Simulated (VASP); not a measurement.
A run of VASP 6.6.1 is set up as follows.

File INCAR:

```
  PREC = Accurate
  ENCUT = 520
  EDIFF = 1E-8
  ISMEAR = -1
  SIGMA = 0.05
  LREAL = F
  LASPH = T
  NELM = 80
  ALGO = Normal
  ISIF = 2
  LWAVE = F
  LCHARG = F
  GGA = PS
  LEFG = T
  NBANDS = 32
```

Contents of KPOINTS:

```
Automatic mesh
0
Gamma
  8 8 8
```

POSCAR

```
ZrHg3
1.0
    4.3652000000      0.0000000000      0.0000000000
    0.0000000000      4.3652000000      0.0000000000
    0.0000000000      0.0000000000      4.3215480000
Zr Hg
1 3
Direct
    0.0000000000      0.0000000000      0.0000000000
    0.0000000000      0.5000000000      0.5000000000
    0.5000000000      0.0000000000      0.5000000000
    0.5000000000      0.5000000000      0.0000000000
```

Potentials or basis: VASP PAW PBE potentials, release 64 (Zr_sv, Hg).

Command:

```bash
$ cat potpaw_PBE.64/Zr_sv/POTCAR potpaw_PBE.64/Hg/POTCAR > POTCAR
$ mpirun -np 1 vasp_std > vasp.out
```

(1) Predict the pressure.

(2) Predict the band gap on the k mesh.

Answers

(1) 1.3 GPa.

(2) zero (bands 24 and 25 overlap by 2.08 eV).

Caveat: the cell differs from its parent crystal (zz strain of -1 %); without QUAD_EFG the Cq values of the log hold for a quadrupole moment of 1 mb, not for the nuclei; the PAW data sets were made with another functional, which shifts forces and pressure a little; spin-orbit coupling is left out, which moves the levels of the heavy elements.

Run time: the VASP run behind this (4 atoms in its input) took 2.4 min of wall time on one MPI rank of Intel Xeon 8259CL. The host was shared with other jobs.
